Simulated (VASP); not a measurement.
Wanted: the native input for a VASP 6.6.1 run.

```
Task                   : single point
Functional             : PBEsol
Potentials or basis    : VASP PAW PBE potentials, release 64 (Sc_sv, F)
Cutoff                 : 520 eV
k mesh                 : 4 × 4 × 4
Occupations            : fermi-dirac, width 0.01 eV
Spin                   : no spin polarisation
Dipole correction      : no
Further INCAR settings : ALGO = Fast; EDIFF = 1e-06; NBANDS = 24
```

The structure of ScF3 lies in POSCAR:

```
ScF3
1.0
    4.0206505007      0.0000000000      0.0000000000
    0.0000000000      4.0206505007      0.0000000000
    0.0000000000      0.0000000000      4.0206505007
Sc F
1 3
Direct
    0.0000000000      0.0000000000      0.0000000000
    0.5000000000      0.0000000000      0.0000000000
    0.0000000000      0.5000000000      0.0000000000
    0.0000000000      0.0000000000      0.5000000000
```

One way to write it, as run:

INCAR

```
SYSTEM = ScF3
PREC = Accurate
ENCUT = 520
EDIFF = 1E-6
ISMEAR = -1
SIGMA = 0.01
LREAL = .False.
LASPH = .True.
NELM = 100
ALGO = Fast
ISIF = 2
LWAVE = .False.
LCHARG = .False.
GGA = PS
NBANDS = 24
```

KPOINTS

```
Automatic mesh
0
Gamma
  4 4 4
  0 0 0
```

Potentials or basis: VASP PAW PBE potentials, release 64 (Sc_sv, F).

Run with:

```bash
$ cat potpaw_PBE.64/Sc_sv/POTCAR potpaw_PBE.64/F/POTCAR > POTCAR
$ mpirun -np 1 vasp_std > vasp.out
```

Results of the run:

```yaml
Pressure: 0.4 GPa
Band_gap_on_the_k_mesh: 6.24 eV, indirect (least direct gap 6.76 eV)
```

Caveat: the PAW data sets were made with another functional, which shifts forces and pressure a little.

Run time: 13 s on 1 thread of Intel(R) Xeon(R) 6975P-C (Granite Rapids), with other jobs on the host, peak memory 0.16 GiB.
